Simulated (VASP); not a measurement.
# Be4FeGe (Cm) in VASP: a series of runs

Be4FeGe is run at these levels: PBEsol; tasks: single point.

All numbers are computed with VASP 6.6.1; they aren't measurements. Logs are shortened: lines on timing, memory, paths and dates and some standing lists are left out, and cuts for length are marked.

## (1) The cell of the first run

Symmetry: Cm, No. 8, monoclinic system. The conventional cell has a = 7.318 Å, b = 4.225 Å, c = 4.225 Å, α = 90.00°, β = 125.26°, γ = 90.00°. Within 2.8 Å of Be (site symmetry 1) lie 6 Be at 2.09 to 2.13 Å and 3 Fe at 2.48 Å and 3 Ge at 2.48 Å. Be (site symmetry m) has 6 Be at 2.09 to 2.13 Å and 3 Ge at 2.47 to 2.48 Å and 3 Fe at 2.47 to 2.48 Å within 2.8 Å. Within 2.8 Å of Be (site symmetry m) lie 6 Be at 2.09 to 2.13 Å and 3 Fe at 2.48 Å and 3 Ge at 2.48 Å. Within 3.3 Å of Fe (site symmetry m) lie 12 Be at 2.47 to 2.48 Å and 4 Ge at 2.59 Å. Within 3.3 Å of Ge (site symmetry m) lie 12 Be at 2.47 to 2.48 Å and 4 Fe at 2.59 Å.

## (2) Single point, PBEsol, collinear spin, ferromagnetic start

Input file INCAR:

```
SYSTEM = Be4FeGe
PREC     = Accurate       ! precision mode
ENCUT    = 520            ! plane-wave cutoff, eV
EDIFF    = 1E-6           ! SCF threshold, eV
ISMEAR   = -1             ! smearing method
SIGMA    = 0.05           ! smearing width, eV
LREAL    = .False.        ! projectors in reciprocal space
LASPH    = .True.         ! aspherical terms in the spheres
NELM     = 150            ! most SCF steps
ALGO     = Normal         ! electronic algorithm
ISIF     = 2              ! what is computed and relaxed
LWAVE    = .False.        ! write WAVECAR
LCHARG   = .True.         ! write CHGCAR
ISPIN    = 2              ! spin polarisation
MAGMOM   = 0 0 0 0 3.5 0  ! initial moments
LORBIT   = 11             ! projections on sites
LMAXMIX  = 4              ! l up to which the mixer works
GGA      = PS             ! functional
LELF     = .True.         ! ELF
LVHAR    = .True.       
NBANDS   = 28             ! bands
```

Input file KPOINTS:

```
regular mesh
0
Gamma
  7 7 7
  0 0 0
```

Input file POSCAR:

```
Be4FeGe
1.0
    0.0000000000      2.9877300000      2.9877300000
    2.9877300000      0.0000000000      2.9877300000
    2.9877300000      2.9877300000      0.0000000000
Be Fe Ge
4 1 1
Direct
    0.3761500000      0.3761500000      0.3761500000
    0.8732235113      0.3744764887      0.3778235113
    0.3761500000      0.3761500000      0.8715500000
    0.3761500000      0.8715500000      0.3761500000
    0.7500000000      0.7500000000      0.7500000000
    0.0000000000      0.0000000000      0.0000000000
```

Potentials or basis: VASP PAW PBE potentials, release 64 (Be, Fe, Ge_d).

Run with:

```console
$ cat potpaw_PBE.64/Be/POTCAR potpaw_PBE.64/Fe/POTCAR potpaw_PBE.64/Ge_d/POTCAR > POTCAR
$ mpirun -np 1 vasp_std > vasp.out
```

OUTCAR:

```text
SYSTEM = Be4FeGe
   PREC = Accurate
   ENCUT = 520
   EDIFF = 1E-6
   ISMEAR = -1
   LREAL = .False.
   LASPH = .True.
   NELM = 150
   ISIF = 2
   ISPIN = 2
   LORBIT = 11
   GGA = PS

 ion  position               nearest neighbor table
   1  0.376  0.376  0.376-   3 2.09   4 2.09   2 2.10   2 2.13   4 2.13   3 2.13   5 2.48   5 2.48
                             5 2.48   6 2.48   6 2.48   6 2.48
   2  0.873  0.374  0.378-   3 2.09   1 2.10   4 2.10   4 2.13   1 2.13   3 2.13   6 2.47   5 2.47
                             5 2.47   6 2.48   6 2.48   5 2.48
   3  0.376  0.376  0.872-   1 2.09   4 2.09   2 2.09   1 2.13   4 2.13   2 2.13   5 2.48   5 2.48
                             5 2.48   6 2.48   6 2.48   6 2.48
   4  0.376  0.872  0.376-   1 2.09   3 2.09   2 2.10   2 2.13   1 2.13   3 2.13   5 2.48   5 2.48
                             5 2.48   6 2.48   6 2.48   6 2.48
   5  0.750  0.750  0.750-   2 2.47   2 2.47   3 2.48   4 2.48   1 2.48   1 2.48   1 2.48   4 2.48
                             4 2.48   3 2.48   3 2.48   2 2.48   6 2.59   6 2.59   6 2.59   6 2.59
   6  0.000  0.000  0.000-   2 2.47   4 2.48   3 2.48   3 2.48   4 2.48   1 2.48   1 2.48   1 2.48
                             3 2.48   4 2.48   2 2.48   2 2.48   5 2.59   5 2.59   5 2.59   5 2.59

  LATTYP: Found a face centered cubic cell.
 ALAT       =     5.9754600000

  Lattice vectors:

 A1 = (   0.0000000000,   2.9877300000,   2.9877300000)
 A2 = (   2.9877300000,   0.0000000000,   2.9877300000)
 A3 = (   2.9877300000,   2.9877300000,   0.0000000000)

Analysis of symmetry for initial positions (statically):
=====================================================================
 Subroutine PRICEL returns:
 Original cell was already a primitive cell.

 Routine SETGRP: Setting up the symmetry group for a
 face centered cubic supercell.

 Subroutine GETGRP returns: Found  2 space group operations
 (whereof  2 operations were pure point group operations)
 out of a pool of 48 trial point group operations.

The static configuration has the point symmetry C_1h.

Analysis of symmetry for dynamics (positions and initial velocities):
=====================================================================
 Subroutine PRICEL returns:
 Original cell was already a primitive cell.

 Routine SETGRP: Setting up the symmetry group for a
 face centered cubic supercell.

 Subroutine GETGRP returns: Found  2 space group operations
 (whereof  2 operations were pure point group operations)
 out of a pool of 48 trial point group operations.

The dynamic configuration has the point symmetry C_1h.

Analysis of structural, dynamic, and magnetic symmetry:
=====================================================================
 Subroutine PRICEL returns:
 Original cell was already a primitive cell.

[... 158 lines left out ...]
  ext. energy  EPLUGINS =         0.00000000
  ---------------------------------------------------
  free energy    TOTEN  =       -30.55353481 eV

  energy without entropy =      -30.54449853  energy(sigma->0) =      -30.54901667

 E-fermi :   7.7184     XC(G=0): -12.0425

 val. band max:        7.7183445251   @ k =   0.0000   0.0000   0.0000
 cond. band min:       7.7218764682   @ k =  -0.1429   0.1429   0.0000
 fundamental gap:      0.0035319431
 Fermi energy:         7.7183776823

 spin component 1

 k-point     1 :       0.0000    0.0000    0.0000
  band No.  band energies     occupation
      1     -17.0615      1.00000
      2     -17.0614      1.00000
      3     -17.0613      1.00000
      4     -17.0612      1.00000
      5     -17.0611      1.00000
      6      -4.9349      1.00000
[... 709 lines left out ...]
     26      18.4017      0.00000
     27      20.0920      0.00000

 [... further k-points ...]

 spin component 2

 k-point     1 :       0.0000    0.0000    0.0000
  band No.  band energies     occupation
      1     -17.0615      1.00000
      2     -17.0614      1.00000
      3     -17.0613      1.00000
      4     -17.0613      1.00000
      5     -17.0611      1.00000
      6      -4.9349      1.00000
[... 709 lines left out ...]
     26      18.4017      0.00000
     27      20.0920      0.00000

 [... further k-points ...]

 [bands above 27 left out]

------------------------ aborting loop because EDIFF is reached ----------------------------------------

  FORCE on cell =-STRESS in cart. coord.  units (eV):
  Direction    XX          YY          ZZ          XY          YZ          ZX
  --------------------------------------------------------------------------------------
  -------------------------------------------------------------------------------------
  Total       -1.0501063     -1.0343501     -1.0501063      0.0084023     -0.0084023      0.0124223
  in kB      -31.5420426    -31.0687730    -31.5420426      0.2523803     -0.2523796      0.3731276
  external PRESSURE =     -31.3842861 kB  Pullay stress =       0.0000000 kB

 VOLUME and BASIS-vectors are now :
 -----------------------------------------------------------------------------
  energy-cutoff  :      520.00
  volume of cell :       53.34
      direct lattice vectors                 reciprocal lattice vectors
     0.000000000  2.987730000  2.987730000    -0.167351133  0.167351133  0.167351133
     2.987730000  0.000000000  2.987730000     0.167351133 -0.167351133  0.167351133
     2.987730000  2.987730000  0.000000000     0.167351133  0.167351133 -0.167351133

 POSITION                                       TOTAL-FORCE (eV/Angst)
 -----------------------------------------------------------------------------------
      2.24767      2.24767      2.24767        -0.011550      0.022178      0.020136
      2.24767      3.73779      3.72779         0.021089     -0.087209     -0.021089
      3.72779      3.72779      2.24767         0.011549      0.016713     -0.011549
      3.72779      2.24767      3.72779        -0.020136      0.022178      0.011550
      4.48160      4.48160      4.48160        -0.005922      0.012557      0.005922
      0.00000      0.00000      0.00000         0.004970      0.013583     -0.004970
 -----------------------------------------------------------------------------------
    total drift:                                0.000000      0.000004     -0.000002

  FREE ENERGIE OF THE ION-ELECTRON SYSTEM (eV)
  ---------------------------------------------------
  free  energy   TOTEN  =       -30.5535348072 eV

  energy  without entropy=      -30.5444985281  energy(sigma->0) =      -30.54901667

 total charge

# of ion       s       p       d       tot
------------------------------------------
    1        0.426   0.811   0.000   1.237
    2        0.426   0.811   0.000   1.237
    3        0.426   0.811   0.000   1.237
    4        0.426   0.811   0.000   1.237
    5        0.398   0.553   6.481   7.431
    6        1.035   1.270  10.152  12.457
--------------------------------------------------
tot          3.135   5.067  16.633  24.835

 magnetization (x)

# of ion       s       p       d       tot
------------------------------------------
    1        0.000   0.000   0.000   0.000
    2        0.000   0.000   0.000   0.000
    3        0.000   0.000   0.000   0.000
    4        0.000   0.000   0.000   0.000
    5        0.000   0.000  -0.000  -0.000
    6        0.000   0.000   0.000   0.000
--------------------------------------------------
tot          0.000   0.000  -0.000  -0.000
```

OSZICAR:

```text
N       E                     dE             d eps       ncg     rms          rms(c)
DAV:   1     0.197640007395E+03    0.19764E+03   -0.12453E+04 13360   0.206E+03
DAV:   2    -0.552529617416E+01   -0.20317E+03   -0.18515E+03 11232   0.502E+02
DAV:   3    -0.353747204075E+02   -0.29849E+02   -0.28739E+02 12780   0.118E+02
DAV:   4    -0.364054243360E+02   -0.10307E+01   -0.10260E+01 14128   0.259E+01
DAV:   5    -0.364208814970E+02   -0.15457E-01   -0.15452E-01 13676   0.347E+00    0.275E+01
DAV:   6    -0.686409494828E+02   -0.32220E+02   -0.12839E+02 13800   0.132E+02    0.829E+01
DAV:   7    -0.335689510921E+02    0.35072E+02   -0.45851E+01 13604   0.909E+01    0.178E+01
DAV:   8    -0.305918539912E+02    0.29771E+01   -0.13455E+01 16440   0.387E+01    0.599E+00
DAV:   9    -0.306517313660E+02   -0.59877E-01   -0.10773E+00 15896   0.871E+00    0.519E+00
DAV:  10    -0.305681938943E+02    0.83537E-01   -0.10934E-01 17032   0.305E+00    0.252E+00
DAV:  11    -0.305580609656E+02    0.10133E-01   -0.13665E-02 17328   0.941E-01    0.154E+00
DAV:  12    -0.305548371381E+02    0.32238E-02   -0.26111E-03 17428   0.477E-01    0.787E-01
DAV:  13    -0.305537493854E+02    0.10878E-02   -0.13274E-03 17040   0.346E-01    0.303E-01
DAV:  14    -0.305535872659E+02    0.16212E-03   -0.19997E-04 17292   0.122E-01    0.147E-01
DAV:  15    -0.305535477355E+02    0.39530E-04   -0.38201E-05 14016   0.613E-02    0.821E-02
DAV:  16    -0.305535377311E+02    0.10004E-04   -0.11522E-05 14460   0.299E-02    0.373E-02
DAV:  17    -0.305535348790E+02    0.28521E-05   -0.50554E-06  8860   0.204E-02    0.672E-03
DAV:  18    -0.305535348072E+02    0.71874E-07   -0.53946E-07  6864   0.515E-03
   1 F= -.30553535E+02 E0= -.30549017E+02  d E =-.903628E-02  mag=    -0.0000
```

stdout:

```text
POSCAR found type information on POSCAR BeFeGe
 POSCAR found :  3 types and       6 ions
 scaLAPACK will be used
 -----------------------------------------------------------------------------
|                                                                             |
|                                                                             |
|     You enforced a specific xc type in the INCAR file but a different       |
|     I HOPE YOU KNOW WHAT YOU ARE DOING!                                     |
|                                                                             |
 -----------------------------------------------------------------------------

 LDA part: xc-table for (Slater+PW92), standard interpolation
 POSCAR, INCAR and KPOINTS ok, starting setup
 FFT: planning ... GRIDC
 FFT: planning ... GRID_SOFT
 FFT: planning ... GRID
 WAVECAR not read
 entering main loop
```

It took 5.1 min on 1 thread of Intel Xeon Platinum 8259CL at 2.50GHz (Skylake/Cascade Lake), shared host; peak memory 0.37 GiB.

What came out:

| Property | Result |
| --- | --- |
| Free energy | -30.5535 eV |
| Pressure | -3.1 GPa |
| Largest force | 0.092 eV/Å |
| Band gap on the k mesh | zero (filled and empty bands overlap) |
| Net moment | 0.00 μB per cell |
| Valence electrons inside the program's atomic spheres | Be 1.24; Fe 7.43; Ge 12.46 |

Forces on the atoms (eV/Å):
```
Be  -0.012  0.022  0.020
Be   0.021 -0.087 -0.021
Be   0.012  0.017 -0.012
Be  -0.020  0.022  0.012
Fe  -0.006  0.013  0.006
Ge   0.005  0.014 -0.005
```

Caveat: the cell stands under tension; the moments typed at the start vanished in this run; the PAW data sets were made with another functional, which shifts forces and pressure a little.

(Part 1 of 2 ends here.)
